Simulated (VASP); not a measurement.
YZn2:

```
Y Zn
1.0
     0.00000    3.83691    3.83691
     3.83691    0.00000    3.83691
     3.83691    3.83691    0.00000
Y Zn
2 4
Direct
  0.00000 0.00000 0.00000
  0.25000 0.25000 0.25000
  0.12500 0.62500 0.62500
  0.62500 0.12500 0.62500
  0.62500 0.62500 0.12500
  0.62500 0.62500 0.62500
```

The cell comes from a database or a generator and needn't be the stable form of this composition.

```yaml
Program: VASP 6.6.1
Task: relaxation of cell and atoms
Functional: PBE
Potentials_or_basis: VASP PAW PBE potentials, release 64 (Y_sv, Zn)
Cutoff: 600 eV
k_mesh: 8 × 8 × 8
Occupations: gaussian, width 0.1 eV
Spin: no spin polarisation
```

At the start: pressure 1.9 GPa; volume 18.83 Å³/atom.

Problem. Where does the relaxation end?

Solution. Over 3 steps the energy falls by 2.9 meV/atom and the volume is 19.34 Å³/atom (+2.7 %); space group Fd-3m (No. 227, to 0.05 Å).

The path:
| step | energy change (eV) | largest force (eV/Å) | pressure (GPa) | volume (Å³) |
| --- | --- | --- | --- | --- |
| 1 | 0.0000 | 0.0000 | 1.90 | 112.97 |
| 2 | -0.0166 | 0.0000 | -0.35 | 116.67 |
| 3 | -0.0174 | 0.0000 | -0.03 | 116.01 |

Final structure:
```
Y Zn
1.0
     0.00000    3.87100    3.87100
     3.87100    0.00000    3.87100
     3.87100    3.87100    0.00000
Y Zn
2 4
Direct
  0.00000 0.00000 0.00000
  0.25000 0.25000 0.25000
  0.12500 0.62500 0.62500
  0.62500 0.12500 0.62500
  0.62500 0.62500 0.12500
  0.62500 0.62500 0.62500
```

The PBE cell relaxation behind this (6 atoms in its input) needed 7.7 min of wall time on one MPI rank of Intel Xeon Platinum 8175M (Skylake/Cascade Lake). Command: `mpirun -np 1 vasp_std > vasp.out`. The host was shared with other jobs, which can slow a run.
